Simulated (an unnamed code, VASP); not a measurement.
**Cross-check of CaF2 (CaF2 (Fm-3m)) between VASP and the unnamed code**

One calculation is typed for both programs; each brings its own data sets and cutoff. How far apart do they land? The structure shown is the end of the unnamed-code relaxation below.

Method: plane waves, with VASP 6.6.1 beside it; single point at PBE, in the unnamed code.

## (1) Starting point

It takes space group Fm-3m (No. 225, cubic). The conventional cell has a = 5.510 Å, b = 5.510 Å, c = 5.510 Å, α = 90.00°, β = 90.00°, γ = 90.00°. Ca has 8 F at 2.39 Å nearest. Nearest to F lie 4 Ca at 2.39 Å. Farther neighbours and most contacts between anions are not listed.

## (2) the unnamed code: relaxation, PBE

The unnamed code runs on its default PAW (the set named soft_2) files.

This run makes the geometry at which the two programs are then compared.

input.yaml

```yaml
crystal:
  lattice:
    - [0.0, 2.731, 2.731]
    - [2.731, 0.0, 2.731]
    - [2.731, 2.731, 0.0]
  atoms:
    - { symbol: Ca, position: [0.0, 0.0, 0.0] }
    - { symbol: F, position: [0.25, 0.25, 0.25] }
    - { symbol: F, position: [0.75, 0.75, 0.75] }
basis:
  ecutwfc: 420
  xc_grid: 2
hamiltonian:
  xc: pbe
kpoints:
  mp_grid: { grid: [9, 9, 9] }
scf:
  occupations: { method: fixed }
  max_iter: 120
relax:
  f_tol: 0.005
  max_steps: 60
  cell: {}
output:
  forces: true
  stress: true
checkpoint:
  write: "../cell.run"
  compress: false
  write_wavefunctions: false
  write_every: 100000
```

Started as:

```bash
$ dft run input.yaml --threads 4 --pin off --max-ram 14131MiB --backend cpu --events-out ev --progress --plain --runs-dir out
```

Numbers of over 12 decimals in the logs are rounded to 6 here.

Output:

```text
Engine: dft, x86_64-unknown-linux-gnu
Pseudopotentials: kind: paw
Pseudopotential: Ca, paw, valence charge 10, recommended cutoff 420 eV (normal), Ca.paw
Pseudopotential: F, paw, valence charge 7, recommended cutoff 420 eV (normal), F.paw
Functional definition: PBE
  parameter kappa = 0.804
  parameter beta = 0.066725
  exchange = pbe_x(kappa = kappa, mu = beta*pi^2/3)
  correlation = pbe_c(beta = beta)
Crystal: 3 atoms, lattice volume = 40.738 Å³
Basis set: ecut = 420 eV, 821 PW (Γ), exchange–correlation on 54×54×54 points (8 copies of the dense FFT grid, shifted against one another)
Bands: 16, of which v1, the nominal top of the filled ones, is band 12 counted from 1 (11 counted from 0)
Symmetry: 48 space group operations
Space group: Fm-3m (ITA 225), of the structure as read, at distance tolerance 3.4e-5 Å
k-points: 35 of 729
Non-local potential: Ca, projectors of the file, l = 0: 3, l = 1: 2, l = 2: 2
Non-local potential: F, projectors of the file, l = 0: 2, l = 1: 2, l = 2: 1
PAW form: soft (Blöchl's): semilocal exchange-correlation on the pseudo side does not see the compensation charge
PAW one-centre angular grid: Ca, 110 points (default); XC on 64 Gauss nodes
PAW one-centre angular grid: F, 110 points (default); XC on 64 Gauss nodes
Initial density: superposition of atomic densities (neutral atoms: chi_scale 0, normalization atom), corrected by the library's trained network
Initial wavefunctions: pseudopotential atomic-orbital guess
Functional: x = pbe(κ = 0.804, μ = 0.219515), c = pbe(β = 0.066725)
SCF iter   1: F=—  HF=-3439.803410 eV  |F-HF|=—  |Δ(HF+E_count)|=         —  Δρ=8.32e-4  dr2=1.68e-4  ethr=1.77e-3  ⟨swp⟩=4.6  Hψ=2857  notcnv=0  defer=34
preconditioner: auto → none  [insulator: Δε(μ)=7.324 eV  Ē_g=18.425 eV  n_scr=14 (ndim 8)  ℏωp=27.3 eV  f_vac=0.118  ε∞_Penn≈3.2]
SCF iter   2: F=—  HF=-3439.803715 eV  |F-HF|=—  |Δ(HF+E_count)|=   3.05e-4  Δρ=1.00e-3  dr2=2.95e-4  ethr=7.00e-7  ⟨swp⟩=2.1  Hψ=1337  notcnv=0  defer=66
SCF iter   3: F=—  HF=-3439.803670 eV  |F-HF|=—  |Δ(HF+E_count)|=   4.49e-5  Δρ=3.36e-4  dr2=3.56e-5  ethr=7.00e-7  ⟨swp⟩=2.0  Hψ=799  notcnv=0  defer=51
SCF iter   4: F=—  HF=-3439.803449 eV  |F-HF|=—  |Δ(HF+E_count)|=   2.21e-4  Δρ=4.94e-5  dr2=3.11e-7  ethr=1.48e-7  ⟨swp⟩=2.0  Hψ=939  notcnv=0  defer=54
SCF iter   5: F=—  HF=-3439.803452 eV  |F-HF|=—  |Δ(HF+E_count)|=   3.08e-6  Δρ=3.08e-5  dr2=2.96e-7  ethr=1.30e-9  ⟨swp⟩=2.0  Hψ=980  notcnv=0  defer=56
SCF iter   6: F=-3439.803452 eV  HF=-3439.803452 eV  |F-HF|=4.88e-8  |Δ(HF+E_count)|=   5.11e-8  Δρ=1.25e-5  dr2=5.71e-8  ethr=4.17e-10  ⟨swp⟩=2.7  Hψ=1887  notcnv=0
SCF 1 converged in 6 iterations: F = -3439.803452 eV  dr2 = 5.71e-8
  greatest PAW one-centre occupation: 0.995 electrons in one spin orbital (limit 2), on the Ca atom at site 0 (counted from 0), in its partial waves of l = 0
relax step   1: F+E_penalty+E_count = -3439.80345207 eV  Δ(F+E_penalty+E_count) = +0.000e0 eV  max|allowed force component| = 3.662e-18 eV/Å  Δτ_max = 0.0000 Å  P = +2.204 GPa  Ω = 40.738 Å³  (6 SCF iters, dr2 threshold 1.00e-7 eV, accepted)
[...]
relax step   2: F+E_penalty+E_count = -3439.80698581 eV  Δ(F+E_penalty+E_count) = -3.534e-3 eV  max|allowed force component| = 2.390e-17 eV/Å  Δτ_max = 0.0000 Å  P = +0.214 GPa  Ω = 41.632 Å³  energy of the carried Pulay correction = -3.134e-3 eV  (5 SCF iters, dr2 threshold 3.00e-7 eV, accepted)
[...]
relax step   3: F+E_penalty+E_count = -3439.80671233 eV  Δ(F+E_penalty+E_count) = +2.735e-4 eV  max|allowed force component| = 2.506e-17 eV/Å  Δτ_max = 0.0000 Å  P = +0.006 GPa  Ω = 41.730 Å³  energy of the carried Pulay correction = -3.476e-3 eV  (4 SCF iters, dr2 threshold 1.15e-7 eV, accepted)
[...]
relax step   4: F+E_penalty+E_count = -3439.81074436 eV  Δ(F+E_penalty+E_count) = -4.032e-3 eV  max|allowed force component| = 2.621e-17 eV/Å  Δτ_max = 0.0000 Å  P = +0.211 GPa  Ω = 41.730 Å³  stress off target by 2.11e-1 GPa  SCF on the basis re-selected at this cell (its energy is not comparable with the rows above)  (6 SCF iters)
[...]
relax step   5: F+E_penalty+E_count = -3439.81046282 eV  Δ(F+E_penalty+E_count) = +2.815e-4 eV  max|allowed force component| = 3.161e-17 eV/Å  Δτ_max = 0.0000 Å  P = +0.015 GPa  Ω = 41.831 Å³  energy of the carried Pulay correction = -3.525e-4 eV  (4 SCF iters, dr2 threshold 1.12e-7 eV, accepted)
[...]
relax step   6: F+E_penalty+E_count = -3439.81084702 eV  Δ(F+E_penalty+E_count) = -3.842e-4 eV  max|allowed force component| = 3.662e-17 eV/Å  Δτ_max = 0.0000 Å  P = +0.024 GPa  Ω = 41.831 Å³  stress off target by 2.39e-2 GPa  SCF on the basis re-selected at this cell (its energy is not comparable with the rows above)  (5 SCF iters)
basis re-selected at this cell: Δ(F+E_penalty+E_count) = -3.842e-4 eV, ΔP = +0.009 GPa vs the last step (what re-selecting the basis moved, of the pressure what is left beyond the Pulay correction that the steps carried, after the strain that the cell walked since its last selection, with what the two solves' SCF thresholds leave and, on support functions, any second-order correction that the steps lacked; it is no m [...]
SCF converged after 5 iterations
Free energy (F): -3439.810847 eV
Harris-Foulkes:  -3439.810847 eV  (|F-HF|=1.36e-12)
Internal energy: -3439.810847 eV  (E = F + TS)
E sigma→0 (E₀):  -3439.810847 eV
Fermi energy:    3.057731 eV
--- Per-component energies (eV) ---
  E_band       = -192.907869
  E_kinetic    = 693.075253
  E_local      = -1810.182972  (includes V_loc(G=0)·N_el)
  E_nonlocal   = 210.008829
  E_hartree    = 644.597529
  E_xc         = -298.821170
  E_vxc        = -378.290950  (∫ρ·V_xc dr)
  E_paw        = -1259.459094  (= ΣΔE_a)
  E_vpaw       = -196.717146  (= ΣTr[D̂ρ^β])
  E_aug_tail   = 0.004085  (compensation charges beyond the density's cutoff)
  E_ewald      = -1619.033307
  E_smearing   = -0.000000  (= −TS)
  E_closure    = -0.000000  (closes the sum)
  Σ components = -3439.810847   (vs F -3439.810847, Δ=0.00e0)
--- Forces (eV/Å), atoms counted from 1 ---
  atom   1  Ca    -0.00000000     0.00000000     0.00000000
  atom   2  F      0.00000000     0.00000000     0.00000000
  atom   3  F     -0.00000000    -0.00000000    -0.00000000
  max |Σ_I F_I| component: 4.63e-18 eV/Å
--- Stress (GPa, compression-positive) ---
        0.023857      -0.000000      -0.000000
       -0.000000       0.023857       0.000000
       -0.000000       0.000000       0.023857
  P = ⅓ Tr σ = 0.0239 GPa (0.239 kbar)
--- Relaxed structure (4 steps of the walk, 4 accepted, 2 SCFs on fresh bases) ---
  F+E_penalty+E_count = -3439.81084702 eV   max|allowed force component| = 3.662e-17 eV/Å   (the final SCF, on the basis selected at the relaxed cell)
  cell:  # Å, volume = 41.8309 Å³
    - [0, 2.755218, 2.755218]
    - [2.755218, 0, 2.755218]
    - [2.755218, 2.755218, 0]
  atoms:
    - { symbol: Ca, position: [0, 0, 0] }
    - { symbol: F, position: [0.25, 0.25, 0.25] }
    - { symbol: F, position: [0.75, 0.75, 0.75] }
```

It took 1.3 s on 4 threads of Intel Xeon Platinum 8559C (Emerald Rapids), shared host; peak memory 0.36 GiB.

In the SCF lines HF is the Harris–Foulkes energy and dr2 the Hartree energy of the density residual, in eV; the loop may stop once dr2 is under the threshold and the program's other checks hold. Hψ counts applications of the Hamiltonian.

## (3) VASP: single point, PBE

The same cell, functional and mesh now go to VASP, with its own data sets and cutoff.

Lines of VASP's logs that name or quote its potential files are left out.

INCAR

```
SYSTEM = CaF2
PREC = Accurate
ENCUT = 520
EDIFF = 1E-06
NELM = 100
ISMEAR = 0
SIGMA = 0.01
LREAL = .FALSE.
ALGO = Normal
GGA = PE
NBANDS = 18
LORBIT = 11
LWAVE = .FALSE.
LCHARG = .FALSE.
KPAR = 2
ISIF = 2
```

POSCAR

```
CaF2
1.0
    0.0000000000      2.7552176109      2.7552176109
    2.7552176109      0.0000000000      2.7552176109
    2.7552176109      2.7552176109      0.0000000000
Ca F
1 2
Direct
    0.0000000000      0.0000000000      0.0000000000
    0.2500000000      0.2500000000      0.2500000000
    0.7500000000      0.7500000000      0.7500000000
```

KPOINTS

```
Automatic mesh
0
Gamma
9 9 9
0 0 0
```

PAW data sets: Ca_sv and F (PBE family, release 64).

Started as:

```bash
$ mpirun -np 2 vasp_std
```

Output:

```text
[banner, memory and clock lines left out]
running    2 mpi-ranks, on    1 nodes
 distrk:  each k-point on    1 cores,    2 groups
 distr:  one band on    1 cores,    1 groups

 POSCAR found type information on POSCAR CaF
 POSCAR found :  2 types and       3 ions
 LDA part: xc-table for (Slater+PW92), standard interpolation
 POSCAR, INCAR and KPOINTS ok, starting setup
 FFT: planning ... GRIDC
 FFT: planning ... GRID_SOFT
 FFT: planning ... GRID
 WAVECAR not read
 entering main loop
       N       E                     dE             d eps       ncg     rms          rms(c)
DAV:   1     0.214704283766E+03    0.21470E+03   -0.13670E+04  1260   0.135E+03
DAV:   2    -0.753553810988E+01   -0.22224E+03   -0.21610E+03  1580   0.354E+02
DAV:   3    -0.182894136607E+02   -0.10754E+02   -0.10726E+02  1380   0.840E+01
DAV:   4    -0.186478730016E+02   -0.35846E+00   -0.35819E+00  2094   0.124E+01
DAV:   5    -0.186503817893E+02   -0.25088E-02   -0.25087E-02  1390   0.114E+00    0.803E+00
DAV:   6    -0.173140779030E+02    0.13363E+01   -0.61758E+00  1302   0.169E+01    0.309E+00
DAV:   7    -0.173165586514E+02   -0.24807E-02   -0.15348E-01  1544   0.358E+00    0.171E+00
DAV:   8    -0.173358209700E+02   -0.19262E-01   -0.39006E-02  1482   0.216E+00    0.184E-01
DAV:   9    -0.173394729843E+02   -0.36520E-02   -0.79472E-03  1632   0.631E-01    0.140E-01
DAV:  10    -0.173402385333E+02   -0.76555E-03   -0.14213E-03  1386   0.307E-01    0.166E-02
DAV:  11    -0.173402578458E+02   -0.19313E-04   -0.49680E-05  1612   0.616E-02    0.988E-03
DAV:  12    -0.173402646862E+02   -0.68404E-05   -0.14544E-05  1554   0.343E-02    0.448E-03
DAV:  13    -0.173402645201E+02    0.16609E-06   -0.46036E-06  1596   0.172E-02
   1 F= -.17340265E+02 E0= -.17340265E+02  d E =-.411920E-66
```

Parts of OUTCAR (step 3):

```text
ion  position               nearest neighbor table
   1  0.000  0.000  0.000-   3 2.39   3 2.39   3 2.39   2 2.39   2 2.39   2 2.39   3 2.39   2 2.39

  LATTYP: Found a face centered cubic cell.
 ALAT       =     5.5104352218

 Subroutine GETGRP returns: Found 48 space group operations
 (whereof 48 operations were pure point group operations)

The static configuration has the point symmetry O_h .

 Found     35 irreducible k-points:

   k-points           NKPTS =     35   k-points in BZ     NKDIM =     35   number of bands    NBANDS=     18

   dimension x,y,z NGX =    30 NGY =   30 NGZ =   30
   dimension x,y,z NGXF=    60 NGYF=   60 NGZF=   60

   ENCUT  =  520.0 eV  38.22 Ry    6.18 a.u.   7.24  7.24  7.24*2*pi/ulx,y,z

   NELECT =      24.0000    total number of electrons

 k-points in reciprocal lattice and weights: Automatic mesh
   0.00000000  0.00000000  0.00000000       0.001
   0.11111111  0.00000000  0.00000000       0.011
   0.22222222  0.00000000  0.00000000       0.011
   0.33333333  0.00000000  0.00000000       0.011
   0.44444444  0.00000000  0.00000000       0.011
   0.11111111  0.11111111  0.00000000       0.008
   0.22222222  0.11111111  0.00000000       0.033
   0.33333333  0.11111111  0.00000000       0.033
   0.44444444  0.11111111  0.00000000       0.033
[...]
-0.33333333  0.44444444  0.11111111       0.033
  -0.33333333  0.44444444  0.22222222       0.033

 average (electrostatic) potential at core
       1 -46.1136       2 -76.9559       3 -76.9559

 E-fermi :  -1.0054

 k-point     1 :       0.0000    0.0000    0.0000
  band No.  band energies     occupation
    ...
      8      -3.1358      2.00000
      9      -3.1358      2.00000
     10      -1.3595      2.00000
     11      -1.3595      2.00000
     12      -1.3595      2.00000
     13       6.0145      0.00000
     14       7.9523      0.00000
     15       7.9523      0.00000
     16       9.9115      0.00000
     17       9.9115      0.00000
    ...

 k-point     2 :       0.1111    0.0000    0.0000
  band No.  band energies     occupation
    ...
      8      -3.0824      2.00000
      9      -3.0402      2.00000
     10      -1.5009      2.00000
     11      -1.4144      2.00000
     12      -1.4144      2.00000
     13       6.3310      0.00000
     14       7.9764      0.00000
     15       7.9764      0.00000
     16       9.7946      0.00000
     17       9.8818      0.00000
    ...

 k-point     3 :       0.2222    0.0000    0.0000
  band No.  band energies     occupation
    ...
      8      -2.9376      2.00000
      9      -2.8016      2.00000
     10      -1.8187      2.00000
     11      -1.5594      2.00000
     12      -1.5594      2.00000
     13       7.0964      0.00000
     14       8.0370      0.00000
     15       8.0370      0.00000
     16       9.5769      0.00000
     17       9.8068      0.00000
    ...

  Total        0.0812709      0.0812709      0.0812709      0.0000000     -0.0000000      0.0000000
  in kB        3.1127770      3.1127770      3.1127770      0.0000000     -0.0000000      0.0000000
  external PRESSURE =       3.1127770 kB  Pullay stress =       0.0000000 kB

  energy-cutoff  :      520.00
  volume of cell :       41.83
      direct lattice vectors                 reciprocal lattice vectors
     0.000000000  2.755217611  2.755217611    -0.181473869  0.181473869  0.181473869
     2.755217611  0.000000000  2.755217611     0.181473869 -0.181473869  0.181473869
     2.755217611  2.755217611  0.000000000     0.181473869  0.181473869 -0.181473869

 POSITION                                       TOTAL-FORCE (eV/Angst)
 -----------------------------------------------------------------------------------
      0.00000      0.00000      0.00000         0.000000     -0.000000     -0.000000
      1.37761      1.37761      1.37761         0.000000      0.000000      0.000000
      4.13283      4.13283      4.13283        -0.000000     -0.000000     -0.000000
 -----------------------------------------------------------------------------------
    total drift:                                0.000000     -0.000000      0.000000

  FREE ENERGIE OF THE ION-ELECTRON SYSTEM (eV)
  ---------------------------------------------------
  free  energy   TOTEN  =       -17.3402645201 eV

  energy  without entropy=      -17.3402645201  energy(sigma->0) =      -17.34026452

 total charge
# of ion       s       p       d       tot
------------------------------------------
    1        2.019   5.866   0.205   8.090
    2        1.733   4.385   0.000   6.118
    3        1.733   4.385   0.000   6.118
--------------------------------------------------
tot          5.485  14.637   0.205  20.326

[... 3 further parts left out ...]
```

The run ends at a pressure of 0.31 GPa.

## (4) Side by side

Known differences besides the potentials themselves: fixed occupations in the unnamed code, narrow Gaussian smearing in VASP; the cutoff is 420 eV in the unnamed code and 520 eV in VASP; VASP leaves aspherical gradient terms in its spheres out (LASPH is not set), the unnamed code keeps them; the unnamed code's pressure holds a Pulay correction, VASP's none. Total energies have different zeros and are not compared.

Compared:

```tsv
quantity	unnamed code	VASP	difference
pressure (GPa)	0.02	0.31	-0.29
gap on the k mesh (eV)	7.161	7.140	+0.022
```

A gap on the mesh is an upper bound, since the band edges may lie between its points.

## (5) Further runs

Further runs change the set-up of one program: the unnamed code's method, potentials or start, or VASP's data sets, cutoff or form of LDA. The table gives the unnamed code less VASP for each quantity, since a change that brings one quantity closer may part another.

```tsv
run	pressure (GPa)	gap on the k mesh (eV)
as above	-0.29	0.022
VASP with the data sets Ca_sv_GW and F_GW and a cutoff of 790 eV	0.63	0.0084
VASP with the data sets Ca_sv and F_h and a cutoff of 1240 eV	-0.012	0.016
```

## (6) Results

| Item | Value |
| --- | --- |
| difference in gap on the k mesh (single point, PBE) | 0.022 eV |

**Reading.** The difference in gap on the k mesh is 0.022 eV (single point, PBE), within the 0.08 eV picked in this series as the mark of a large difference. Single point, PBE, VASP with the data sets Ca_sv_GW and F_GW and a cutoff of 790 eV: the difference in pressure goes from -0.29 to 0.63 GPa; the difference in gap on the k mesh goes from 0.022 to 0.0084 eV. Single point, PBE, VASP with the data sets Ca_sv and F_h and a cutoff of 1240 eV: the difference in pressure goes from -0.29 to -0.012 GPa; the difference in gap on the k mesh goes from 0.022 to 0.016 eV. Such differences can come from data sets, numerical settings and the points named under the comparisons, not from the functional's error against experiment.

[Lines on the potential files, build, host, timing and source positions are cut from VASP's logs without a mark.]

[Logs are printed without paths, hosts, clocks, repeated set-up lines and the standing remarks that a program may print on its own settings, such as how far it seeks lower states.]

[Hosts, paths, dates, database ids (printed as entryN), source tags and the programs' standing remarks are cut or masked in the printed files.]
